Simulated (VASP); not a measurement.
# LuSb (Fm-3m) in VASP: further runs, part 2 of 2

VASP 6.6.1.

### 3 Relaxation of cell and atoms, PBEsol, target pressure -2 GPa, at which the enthalpy is minimised

This run uses another cell than the first one, of 28.08 Å³/atom.

Input file INCAR:

```
PREC = Accurate
ENCUT = 600
EDIFF = 1E-6
ISMEAR = -1
SIGMA = 0.1
LREAL = F
LASPH = T
NELM = 80
ALGO = Normal
ISIF = 3
LWAVE = F
LCHARG = F
GGA = PS
IBRION = 2
NSW = 80
EDIFFG = -0.03
PSTRESS = -20.0
```

Input file KPOINTS:

```
Automatic mesh
0
Gamma
  9 9 9
```

Input file POSCAR:

```
LuSb
1.0
    0.0000000000      3.0393310000      3.0393310000
    3.0393310000      0.0000000000      3.0393310000
    3.0393310000      3.0393310000      0.0000000000
Lu Sb
1 1
Direct
    0.0000000000      0.0000000000      0.0000000000
    0.5000000000      0.5000000000      0.5000000000
```

Potentials or basis: VASP PAW PBE potentials, release 64 (Lu, Sb).

The run is started by

```console
cat potpaw_PBE.64/Lu/POTCAR potpaw_PBE.64/Sb/POTCAR > POTCAR
mpirun -np 1 vasp_std > vasp.out
```

OUTCAR:

```text
PREC = Accurate
   ENCUT = 600
   EDIFF = 1E-6
   ISMEAR = -1
   LREAL = F
   LASPH = T
   NELM = 80
   ISIF = 3
   GGA = PS
   IBRION = 2
   NSW = 80
   EDIFFG = -0.03
   PSTRESS = -20.0

 ion  position               nearest neighbor table
   1  0.000  0.000  0.000-   2 3.04   2 3.04   2 3.04   2 3.04   2 3.04   2 3.04
   2  0.500  0.500  0.500-   1 3.04   1 3.04   1 3.04   1 3.04   1 3.04   1 3.04

  LATTYP: Found a face centered cubic cell.
 ALAT       =     6.0786620000

  Lattice vectors:

 A1 = (   0.0000000000,   3.0393310000,   3.0393310000)
 A2 = (   3.0393310000,   0.0000000000,   3.0393310000)
 A3 = (   3.0393310000,   3.0393310000,   0.0000000000)

Analysis of symmetry for initial positions (statically):
=====================================================================
 Subroutine PRICEL returns:
 Original cell was already a primitive cell.

 Routine SETGRP: Setting up the symmetry group for a
 face centered cubic supercell.

 Subroutine GETGRP returns: Found 48 space group operations
 (whereof 48 operations were pure point group operations)
 out of a pool of 48 trial point group operations.

The static configuration has the point symmetry O_h .

Analysis of symmetry for dynamics (positions and initial velocities):
=====================================================================
 Subroutine PRICEL returns:
 Original cell was already a primitive cell.

 Routine SETGRP: Setting up the symmetry group for a
 face centered cubic supercell.

 Subroutine GETGRP returns: Found 48 space group operations
 (whereof 48 operations were pure point group operations)
 out of a pool of 48 trial point group operations.

The dynamic configuration has the point symmetry O_h .

 Subroutine INISYM returns: Found 48 space group operations
 (whereof 48 operations are pure point group operations),
 and found     1 'primitive' translations

----------------------------------------------------------------------------------------

                                     Primitive cell

  volume of cell :      56.1518

  direct lattice vectors                    reciprocal lattice vectors
     0.000000000  3.039331000  3.039331000    -0.164509887  0.164509887  0.164509887
     3.039331000  0.000000000  3.039331000     0.164509887 -0.164509887  0.164509887
     3.039331000  3.039331000  0.000000000     0.164509887  0.164509887 -0.164509887

  length of vectors
     4.298263121  4.298263121  4.298263121     0.284939483  0.284939483  0.284939483

  position of ions in fractional coordinates (direct lattice)
     0.000000000  0.000000000  0.000000000
     0.500000000  0.500000000  0.500000000

  ion indices of the primitive-cell ions
   primitive index   ion index
                 1           1
                 2           2

[... 93 lines left out ...]
  Fermi-wavevector in a.u.,A,eV,Ry     =   1.328395  2.510303 24.009295  1.764633
  Thomas-Fermi vector in A             =   2.457636
   LORBIT       =      0    0 simple, 1 ext, 2 COOP (PROOUT), +10 PAW based schemes
   GGA     = PS    functional components
   LHFCALC =     F    Hartree Fock is set to
   AEXX    =    0.0000 exact exchange contribution
   IVDW    =     0    specifies the selected vdW correction
   LEPSILON=     F    determine dielectric tensor
   LRPA    =     F    only Hartree local field effects (RPA)
 conjugate gradient relaxation of ions
 non-spin polarized calculation
  energy-cutoff  :      600.00
  volume of cell :       56.15
 maximum number of plane-waves:      1893
   NGX = 17   NGY = 17   NGZ = 17

--------------------------------------- Ionic step        1  -------------------------------------------

 number of electron      29.9999994 magnetization

 Free energy of the ion-electron system (eV)
  ---------------------------------------------------
  ext. energy  EPLUGINS =         0.00000000
  ---------------------------------------------------
  free energy    TOTEN  =       -11.54042870 eV

  energy without entropy =      -11.52893794  energy(sigma->0) =      -11.53468332

------------------------ aborting loop because EDIFF is reached ----------------------------------------

  FORCE on cell =-STRESS in cart. coord.  units (eV):
  Direction    XX          YY          ZZ          XY          YZ          ZX
  --------------------------------------------------------------------------------------
  -------------------------------------------------------------------------------------
  Total       -0.8071723     -0.8071723     -0.8071723      0.0000000      0.0000000     -0.0000000
  in kB      -23.0310012    -23.0310012    -23.0310012      0.0000000      0.0000000     -0.0000000
  external PRESSURE =      -3.0310012 kB  Pullay stress =     -20.0000000 kB

 VOLUME and BASIS-vectors are now :
 -----------------------------------------------------------------------------
  energy-cutoff  :      600.00
  volume of cell :       56.15
      direct lattice vectors                 reciprocal lattice vectors
     0.000000000  3.039331000  3.039331000    -0.164509887  0.164509887  0.164509887
     3.039331000  0.000000000  3.039331000     0.164509887 -0.164509887  0.164509887
     3.039331000  3.039331000  0.000000000     0.164509887  0.164509887 -0.164509887

 POSITION                                       TOTAL-FORCE (eV/Angst)
 -----------------------------------------------------------------------------------
      0.00000      0.00000      0.00000        -0.000000      0.000000      0.000000
      3.03933      3.03933      3.03933         0.000000     -0.000000     -0.000000
 -----------------------------------------------------------------------------------
    total drift:                               -0.000000     -0.000000     -0.000000

  FREE ENERGIE OF THE ION-ELECTRON SYSTEM (eV)
  ---------------------------------------------------
  free  energy   TOTEN  =       -11.5404287034 eV

  energy  without entropy=      -11.5289379366  energy(sigma->0) =      -11.53468332

  enthalpy is  TOTEN    =       -12.2413728415 eV   P V=       -0.7009441381

--------------------------------------- Ionic step        2  -------------------------------------------

 number of electron      29.9999995 magnetization

 Free energy of the ion-electron system (eV)
  ---------------------------------------------------
  ext. energy  EPLUGINS =         0.00000000
  ---------------------------------------------------
  free energy    TOTEN  =       -11.54607070 eV

  energy without entropy =      -11.53455357  energy(sigma->0) =      -11.54031213

 E-fermi :   4.8643     XC(G=0): -10.4526

 val. band max:        4.6382151053   @ k =   0.3333   0.3333   0.0000
 cond. band min:       4.8860290101   @ k =   0.1111   0.0000   0.0000
 fundamental gap:      0.2478139048
 Fermi energy:         4.8642878366

 k-point     1 :       0.0000    0.0000    0.0000
  band No.  band energies     occupation
      1     -51.7133      2.00000
      2     -22.3568      2.00000
      3     -22.3568      2.00000
      4     -22.3568      2.00000
      5      -5.5830      2.00000
      6      -0.4273      2.00000
[... 505 lines left out ...]
      6      -0.4170      2.00000
[... 11 lines left out ...]
     18       7.6994      0.00000
     19       8.8932      0.00000

 [... further k-points ...]
[... 5 lines left out ...]
  --------------------------------------------------------------------------------------
  -------------------------------------------------------------------------------------
  Total       -0.6612826     -0.6612826     -0.6612826      0.0000000     -0.0000000      0.0000000
  in kB      -19.0141273    -19.0141273    -19.0141273      0.0000000     -0.0000000      0.0000000
  external PRESSURE =       0.9858727 kB  Pullay stress =     -20.0000000 kB

 VOLUME and BASIS-vectors are now :
 -----------------------------------------------------------------------------
  energy-cutoff  :      600.00
  volume of cell :       55.72
      direct lattice vectors                 reciprocal lattice vectors
     0.000000000  3.031543129  3.031543129    -0.164932504  0.164932504  0.164932504
     3.031543129 -0.000000000  3.031543129     0.164932504 -0.164932504  0.164932504
     3.031543129  3.031543129 -0.000000000     0.164932504  0.164932504 -0.164932504

 POSITION                                       TOTAL-FORCE (eV/Angst)
 -----------------------------------------------------------------------------------
      6.06309      3.03154      3.03154        -0.000000      0.000000     -0.000000
      3.03154      3.03154      3.03154         0.000000     -0.000000      0.000000
 -----------------------------------------------------------------------------------
    total drift:                                0.000000      0.000000      0.000000

  FREE ENERGIE OF THE ION-ELECTRON SYSTEM (eV)
  ---------------------------------------------------
  free  energy   TOTEN  =       -11.5460707014 eV

  energy  without entropy=      -11.5345535675  energy(sigma->0) =      -11.54031213

  enthalpy is  TOTEN    =       -12.2416404134 eV   P V=       -0.6955697120

 reached required accuracy - stopping structural energy minimisation
```

CONTCAR:

```text
LuSb
   1.00000000000000
     0.0000000000000000    3.0315431294625750    3.0315431294625750
     3.0315431294625745   -0.0000000000000000    3.0315431294625750
     3.0315431294625745    3.0315431294625750   -0.0000000000000000
  Lu              Sb
     1     1
Direct
     0.0000000000000000    1.0000000000000000    1.0000000000000000
     0.5000000000000000    0.5000000000000000    0.5000000000000000

  0.00000000E+00  0.00000000E+00  0.00000000E+00
  0.00000000E+00  0.00000000E+00  0.00000000E+00
```

It took 54 s on 1 thread of AMD EPYC 9R45 (Zen 5), shared host; peak memory 0.22 GiB.

What came out:

* Free energy: -11.5461 eV
* Relaxed volume: 27.86 Å³/atom
* Relaxed cell: a = 4.287 Å, b = 4.287 Å, c = 4.287 Å, α = 60.00°, β = 60.00°, γ = 60.00°
* Space group after relaxing (to 0.1 Å): Fm-3m (No. 225)
* Energy change on relaxing (the run minimises the enthalpy): -2.8 meV/atom
* Ionic steps: 2
* Pressure after relaxing: -1.9 GPa
* Band gap on the k mesh: zero (bands 15 and 16 overlap by 1.36 eV)

Step by step:
| step | energy change (eV) | largest force (eV/Å) | pressure (GPa) | volume (Å³) |
| --- | --- | --- | --- | --- |
| 1 | 0.0000 | 0.0000 | -2.30 | 56.15 |
| 2 | -0.0056 | 0.0000 | -1.90 | 55.72 |

Final structure:
```
CELL_PARAMETERS angstrom
0.00000 3.03154 3.03154
3.03154 0.00000 3.03154
3.03154 3.03154 0.00000
ATOMIC_POSITIONS crystal
Lu 0.00000 0.00000 0.00000
Sb 0.50000 0.50000 0.50000
```

Levels at points of the mesh, in eV from the Fermi level:
```csv
k point,band 13,band 14,band 15,band 16,band 17,band 18
"(0.00, 0.00, 0.00)",0.85,0.85,0.85,1.17,1.17,1.17
```

Caveat: the cell is relaxed towards a set pressure, so the run minimises the enthalpy, not the energy; the PAW data sets were made with another functional, which shifts forces and pressure a little; spin-orbit coupling is left out, which moves the levels of the heavy elements.

The gap in the log of VASP goes by the Fermi energy; the results here count the filled bands.